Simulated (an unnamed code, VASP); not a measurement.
## CaF2 (Fluorite): VASP beside the unnamed code

Wanted: the spread between two codes on one cell, functional and k mesh. The cell is taken from a series of runs on this material, whose earlier steps may have relaxed or scaled it; both programs get it as it stands.

Main program and level: unnamed code; plane waves, with VASP 6.6.1 beside it; zone-centre phonons at r2SCAN.

### 1. The structure

It takes space group Fm-3m (No. 225, cubic). Conventional cell: a = 5.451 Å, b = 5.451 Å, c = 5.451 Å, α = 90.00°, β = 90.00°, γ = 90.00°. Nearest to Ca lie 8 F at 2.36 Å. F has 4 Ca at 2.36 Å nearest. Farther neighbours and most contacts between anions are not listed.

As a file:

```xyz
3
Lattice="0.0000 2.7257 2.7257 2.7257 0.0000 2.7257 2.7257 2.7257 0.0000" Properties=species:S:1:pos:R:3 pbc="T T T"
Ca    0.0000    0.0000    0.0000
F     4.0885    4.0885    4.0885
F     1.3628    1.3628    1.3628
```

### 2. VASP: zone-centre phonons, r2SCAN

Second derivatives magnify differences that forces hide, and they need a tight electronic threshold.

Lines of VASP's logs that name or quote its potential files are left out.

File INCAR:

```
SYSTEM = CaF2
PREC = Accurate
ENCUT = 790
EDIFF = 1E-08
NELM = 100
ISMEAR = 0
SIGMA = 0.03
LREAL = .FALSE.
ALGO = Normal
METAGGA = R2SCAN
LASPH = .TRUE.
NBANDS = 18
LORBIT = 11
LWAVE = .FALSE.
LCHARG = .FALSE.
KPAR = 2
ISIF = 2
IBRION = 6
NFREE = 2
POTIM = 0.015
NSW = 1
```

File POSCAR:

```
CaF2
1.0
    0.0000000000      2.7256848952      2.7256848952
    2.7256848952      0.0000000000      2.7256848952
    2.7256848952      2.7256848952      0.0000000000
Ca F
1 2
Direct
    0.0000000000      0.0000000000      0.0000000000
    0.7500000000      0.7500000000      0.7500000000
    0.2500000000      0.2500000000      0.2500000000
```

File KPOINTS:

```
Automatic mesh
0
Gamma
8 8 8
0 0 0
```

The projector-augmented-wave data sets are Ca_sv_GW and F_GW (PBE family, release 64).

Command:

```console
mpirun -np 2 vasp_std
```

Numbers of over 12 decimals in the logs are rounded to 6 here.

The log of the run:

```text
[banner, memory and clock lines left out]
running    2 mpi-ranks, on    1 nodes
 distrk:  each k-point on    1 cores,    2 groups
 distr:  one band on    1 cores,    1 groups

 POSCAR found type information on POSCAR CaF
 POSCAR found :  2 types and       3 ions
|                                                                             |
|               ----> ADVICE to this user running VASP <----                  |
|                                                                             |
|     You enforced a specific xc type in the INCAR file but a different       |
|     [... a line on the potential file left out ...]
|     I HOPE YOU KNOW WHAT YOU ARE DOING!                                     |
|                                                                             |

 LDA part: xc-table for (None), standard interpolation
 POSCAR, INCAR and KPOINTS ok, starting setup
 FFT: planning ... GRIDC
 FFT: planning ... GRID_SOFT
 FFT: planning ... GRID
 WAVECAR not read
 entering main loop
       N       E                     dE             d eps       ncg     rms          rms(c)
DAV:   1     0.379536858248E+03    0.37954E+03   -0.15846E+04  1044   0.190E+03
DAV:   2     0.268101524024E+01   -0.37686E+03   -0.36214E+03  1424   0.564E+02
DAV:   3    -0.430132165632E+02   -0.45694E+02   -0.40950E+02  1608   0.200E+02
DAV:   4    -0.441830956549E+02   -0.11699E+01   -0.11673E+01  1640   0.367E+01
DAV:   5    -0.441986155273E+02   -0.15520E-01   -0.15515E-01  1648   0.356E+00    0.107E+01
DAV:   6    -0.310820463901E+02    0.13117E+02   -0.55424E+00  1702   0.285E+01    0.754E+00
DAV:   7    -0.309316647381E+02    0.15038E+00   -0.18070E+00  1784   0.111E+01    0.640E+00
DAV:   8    -0.312216803272E+02   -0.29002E+00   -0.22504E+00  1364   0.136E+01    0.495E+00
DAV:   9    -0.309563246796E+02    0.26536E+00   -0.80892E-01  1508   0.781E+00    0.114E+00
DAV:  10    -0.309438488777E+02    0.12476E-01   -0.80396E-02  1338   0.219E+00    0.486E-01
DAV:  11    -0.309439288445E+02   -0.79967E-04   -0.18401E-03  1594   0.455E-01    0.515E-01
DAV:  12    -0.309444487171E+02   -0.51987E-03   -0.69826E-04  1660   0.209E-01    0.526E-01
DAV:  13    -0.309462079531E+02   -0.17592E-02   -0.41739E-03  1694   0.527E-01    0.775E-01
DAV:  14    -0.309464083587E+02   -0.20041E-03   -0.20059E-04  1740   0.135E-01    0.855E-01
[...]
DAV:  18    -0.309459350860E+02    0.49790E-03   -0.19636E-04  1790   0.127E-01    0.731E-01
DAV:  19    -0.309446564601E+02    0.12786E-02   -0.23265E-03  1774   0.434E-01    0.404E-01
DAV:  20    -0.309441586483E+02    0.49781E-03   -0.12294E-03  1798   0.310E-01    0.158E-01
DAV:  21    -0.309440669596E+02    0.91689E-04   -0.25456E-04  1814   0.141E-01    0.453E-02
DAV:  22    -0.309440556856E+02    0.11274E-04   -0.33819E-05  1776   0.513E-02    0.126E-02
DAV:  23    -0.309440550297E+02    0.65586E-06   -0.20281E-06  1762   0.128E-02    0.371E-03
DAV:  24    -0.309440550546E+02   -0.24861E-07   -0.19248E-07  1762   0.412E-03    0.117E-03
DAV:  25    -0.309440550535E+02    0.10996E-08   -0.26744E-08  1240   0.168E-03
   1 F= -.30944055E+02 E0= -.30944055E+02  d E =-.207413E-13
[...]
2 F= -.30943535E+02 E0= -.30943535E+02  d E =-.198137E-13
[...]
3 F= -.30943535E+02 E0= -.30943535E+02  d E =-.201372E-13
[...]
4 F= -.30943515E+02 E0= -.30943515E+02  d E =-.266533E-13
 Finite differences progress:
  Degree of freedom:   2/  2
  Displacement:        1/  2
  Total:               3/  4
 bond charge predicted
       N       E                     dE             d eps       ncg     rms          rms(c)
DAV:   1    -0.309464991898E+02   -0.29838E-02   -0.59408E+00  3420   0.183E+01    0.242E-01
DAV:   2    -0.309438966725E+02    0.26025E-02   -0.69264E-02  4832   0.305E+00    0.141E-01
DAV:   3    -0.309435838802E+02    0.31279E-03   -0.85605E-04  4486   0.306E-01    0.753E-02
DAV:   4    -0.309435028694E+02    0.81011E-04   -0.47713E-04  4322   0.222E-01    0.144E-02
DAV:   5    -0.309435153762E+02   -0.12507E-04   -0.78783E-05  4076   0.759E-02    0.119E-02
DAV:   6    -0.309435154636E+02   -0.87382E-07   -0.15845E-06  4990   0.160E-02    0.557E-03
DAV:   7    -0.309435153295E+02    0.13405E-06   -0.11037E-06  3690   0.128E-02    0.120E-03
DAV:   8    -0.309435153573E+02   -0.27756E-07   -0.21242E-07  4112   0.431E-03    0.105E-03
DAV:   9    -0.309435153576E+02   -0.25875E-09   -0.12809E-08  3126   0.132E-03
   5 F= -.30943515E+02 E0= -.30943515E+02  d E =-.265225E-13
 Finite differences progress:
  Degree of freedom:   2/  2
  Displacement:        2/  2
  Total:               4/  4
```

OUTCAR, selected parts (step 2):

```text
ion  position               nearest neighbor table
   1  0.000  0.000  0.000-   2 2.36   2 2.36   2 2.36   3 2.36   3 2.36   3 2.36   3 2.36   2 2.36

  LATTYP: Found a face centered cubic cell.
 ALAT       =     5.4513697904

 Subroutine GETGRP returns: Found 48 space group operations
 (whereof 48 operations were pure point group operations)

The static configuration has the point symmetry O_h .

 Found     29 irreducible k-points:

   k-points           NKPTS =     29   k-points in BZ     NKDIM =     29   number of bands    NBANDS=     18

   dimension x,y,z NGX =    36 NGY =   36 NGZ =   36
   dimension x,y,z NGXF=    72 NGYF=   72 NGZF=   72

   ENCUT  =  790.0 eV  58.06 Ry    7.62 a.u.   8.83  8.83  8.83*2*pi/ulx,y,z

   NELECT =      24.0000    total number of electrons

 k-points in reciprocal lattice and weights: Automatic mesh
   0.00000000  0.00000000  0.00000000       0.002
   0.12500000  0.00000000  0.00000000       0.016
   0.25000000  0.00000000  0.00000000       0.016
   0.37500000  0.00000000  0.00000000       0.016
   0.50000000  0.00000000  0.00000000       0.008
   0.12500000  0.12500000  0.00000000       0.012
   0.25000000  0.12500000  0.00000000       0.047
   0.37500000  0.12500000  0.00000000       0.047
   0.50000000  0.12500000  0.00000000       0.047
[...]
-0.37500000  0.50000000  0.12500000       0.023
  -0.25000000  0.50000000  0.25000000       0.012

 average (electrostatic) potential at core
       1 -98.4244       2-115.0318       3-115.0317

 E-fermi :   0.5979

 k-point     1 :       0.0000    0.0000    0.0000
  band No.  band energies     occupation
    ...
      8      -1.6576      2.00000
      9      -1.6494      2.00000
     10       0.1926      2.00000
     11       0.1959      2.00000
     12       0.1982      2.00000
     13       8.4445      0.00000
     14      10.4688      0.00000
     15      10.4690      0.00000
     16      12.6441      0.00000
     17      12.6661      0.00000
    ...

 k-point     2 :       0.1250    0.0000    0.0000
  band No.  band energies     occupation
    ...
      8      -1.5863      2.00000
      9      -1.5263      2.00000
     10       0.0202      2.00000
     11       0.1250      2.00000
     12       0.1272      2.00000
     13       8.8414      0.00000
     14      10.4954      0.00000
     15      10.4997      0.00000
     16      12.4973      0.00000
     17      12.6203      0.00000
    ...

 k-point     3 :       0.2500    0.0000    0.0000
  band No.  band energies     occupation
    ...
      8      -1.4059      2.00000
      9      -1.2313      2.00000
     10      -0.3477      2.00000
     11      -0.0550      2.00000
     12      -0.0526      2.00000
     13       9.7468      0.00000
     14      10.5604      0.00000
     15      10.5736      0.00000
     16      12.2429      0.00000
     17      12.5254      0.00000
    ...

  Total       -0.3063568     -0.3076626     -0.3076626      0.0000000     -0.0391918      0.0000000
  in kB      -12.1193997    -12.1710587    -12.1710587      0.0000000     -1.5504173      0.0000000
  external PRESSURE =     -12.1538391 kB  Pullay stress =       0.0000000 kB

  energy-cutoff  :      790.00
  volume of cell :       40.50
      direct lattice vectors                 reciprocal lattice vectors
     0.000000000  2.725684895  2.725684895    -0.183440133  0.183440133  0.183440133
     2.725684895  0.000000000  2.725684895     0.183440133 -0.183440133  0.183440133
     2.725684895  2.725684895  0.000000000     0.183440133  0.183440133 -0.183440133

 POSITION                                       TOTAL-FORCE (eV/Angst)
 -----------------------------------------------------------------------------------
      0.00000      0.00000      0.00000        -0.035037      0.000000      0.000000
      4.07353      4.08853      4.08853         0.072808     -0.000000     -0.000000
      1.36284      1.36284      1.36284        -0.037771     -0.000000     -0.000000
 -----------------------------------------------------------------------------------
    total drift:                               -0.000657     -0.000000     -0.000001

  FREE ENERGIE OF THE ION-ELECTRON SYSTEM (eV)
  ---------------------------------------------------
  free  energy   TOTEN  =       -30.9435153576 eV

  energy  without entropy=      -30.9435153576  energy(sigma->0) =      -30.94351536

 Eigenvectors and eigenvalues of the dynamical matrix
 ----------------------------------------------------

   1 f  =    9.722636 THz    61.089125 2PiTHz  324.312237 cm-1    40.209575 meV
             X         Y         Z           dx          dy          dz
      0.000000  0.000000  0.000000     0.000000   -0.000000   -0.000000
      4.088527  4.088527  4.088527    -0.703194    0.065975    0.034144
      1.362842  1.362842  1.362842     0.703194   -0.065975   -0.034144

   2 f  =    9.722636 THz    61.089125 2PiTHz  324.312237 cm-1    40.209575 meV
             X         Y         Z           dx          dy          dz
      0.000000  0.000000  0.000000     0.000000    0.000000    0.000000
      4.088527  4.088527  4.088527    -0.065075   -0.703829    0.019757
      1.362842  1.362842  1.362842     0.065075    0.703829   -0.019757

   3 f  =    9.722636 THz    61.089125 2PiTHz  324.312237 cm-1    40.209575 meV
             X         Y         Z           dx          dy          dz
      0.000000  0.000000  0.000000    -0.000000   -0.000000   -0.000000
      4.088527  4.088527  4.088527     0.035830    0.016506    0.706006
      1.362842  1.362842  1.362842    -0.035830   -0.016506   -0.706006

   4 f  =    7.636675 THz    47.982644 2PiTHz  254.732060 cm-1    31.582736 meV
             X         Y         Z           dx          dy          dz
      0.000000  0.000000  0.000000    -0.618530    0.138264   -0.290578
      4.088527  4.088527  4.088527     0.449670   -0.100518    0.211250
      1.362842  1.362842  1.362842     0.449670   -0.100518    0.211250

   5 f  =    7.636675 THz    47.982644 2PiTHz  254.732060 cm-1    31.582736 meV
             X         Y         Z           dx          dy          dz
      0.000000  0.000000  0.000000    -0.036919   -0.655925   -0.233519
      4.088527  4.088527  4.088527     0.026840    0.476857    0.169768
      1.362842  1.362842  1.362842     0.026840    0.476857    0.169768

   6 f  =    7.636675 THz    47.982644 2PiTHz  254.732060 cm-1    31.582736 meV
             X         Y         Z           dx          dy          dz
      0.000000  0.000000  0.000000     0.319671    0.191774   -0.589207
      4.088527  4.088527  4.088527    -0.232400   -0.139419    0.428353
      1.362842  1.362842  1.362842    -0.232400   -0.139419    0.428353

   7 f/i=    0.004081 THz     0.025644 2PiTHz    0.136140 cm-1     0.016879 meV
             X         Y         Z           dx          dy          dz
      0.000000  0.000000  0.000000     0.463083   -0.517519   -0.177754
      4.088527  4.088527  4.088527     0.318489   -0.355929   -0.122252
      1.362842  1.362842  1.362842     0.318489   -0.355929   -0.122252

   8 f/i=    0.004081 THz     0.025644 2PiTHz    0.136140 cm-1     0.016879 meV
             X         Y         Z           dx          dy          dz
      0.000000  0.000000  0.000000    -0.036327    0.203275   -0.686460
      4.088527  4.088527  4.088527    -0.024984    0.139804   -0.472119
      1.362842  1.362842  1.362842    -0.024984    0.139804   -0.472119

   9 f/i=    0.004081 THz     0.025644 2PiTHz    0.136140 cm-1     0.016879 meV
             X         Y         Z           dx          dy          dz
      0.000000  0.000000  0.000000     0.545988    0.452461    0.105090
      4.088527  4.088527  4.088527     0.375508    0.311185    0.072277
      1.362842  1.362842  1.362842     0.375508    0.311185    0.072277

 ELASTIC MODULI CONTR FROM IONIC RELAXATION (kBar)
 Direction    XX          YY          ZZ          XY          YZ          ZX
 --------------------------------------------------------------------------------
 XX          -0.0000     -0.0000     -0.0000      0.0000      0.0000      0.0000
 YY          -0.0000     -0.0000     -0.0000      0.0000      0.0000      0.0000
 ZZ          -0.0000     -0.0000     -0.0000      0.0000      0.0000      0.0000
 XY           0.0000      0.0000      0.0000    -73.4763      0.0000     -0.0000
 YZ           0.0000      0.0000      0.0000      0.0000    -73.4763      0.0000
 ZX           0.0000      0.0000      0.0000     -0.0000      0.0000    -73.4763
 --------------------------------------------------------------------------------

 total charge
# of ion       s       p       d       tot
------------------------------------------
    1        2.071   5.955   0.219   8.245
    2        1.670   4.202   0.000   5.872
    3        1.670   4.202   0.000   5.872
--------------------------------------------------
tot          5.411  14.359   0.219  19.989

[... 3 further parts left out ...]
```

CONTCAR:

```
CaF2
   1.00000000000000
     0.0000000000000000    2.7256848952000001    2.7256848952000001
     2.7256848952000001    0.0000000000000000    2.7256848952000001
     2.7256848952000001    2.7256848952000001    0.0000000000000000
  Ca              F
     1     2
Direct
     0.0000000000000000    0.0000000000000000    0.0000000000000000
     0.7527516019966974    0.7472483980033028    0.7472483980033028
     0.2500000000000000    0.2500000000000000    0.2500000000000000
```

The last energy, forces, stress and levels in OUTCAR belong to the last displaced cell, not to the cell of POSCAR.

[end of part 1 of 2]

[Lines on the potential files, build, host, timing and source positions are cut from VASP's logs without a mark.]

[Logs are printed without paths, hosts, clocks, repeated set-up lines and the standing remarks that a program may print on its own settings, such as how far it seeks lower states.]

[Hosts, paths, dates, database ids (printed as entryN), source tags and the programs' standing remarks are cut or masked in the printed files.]
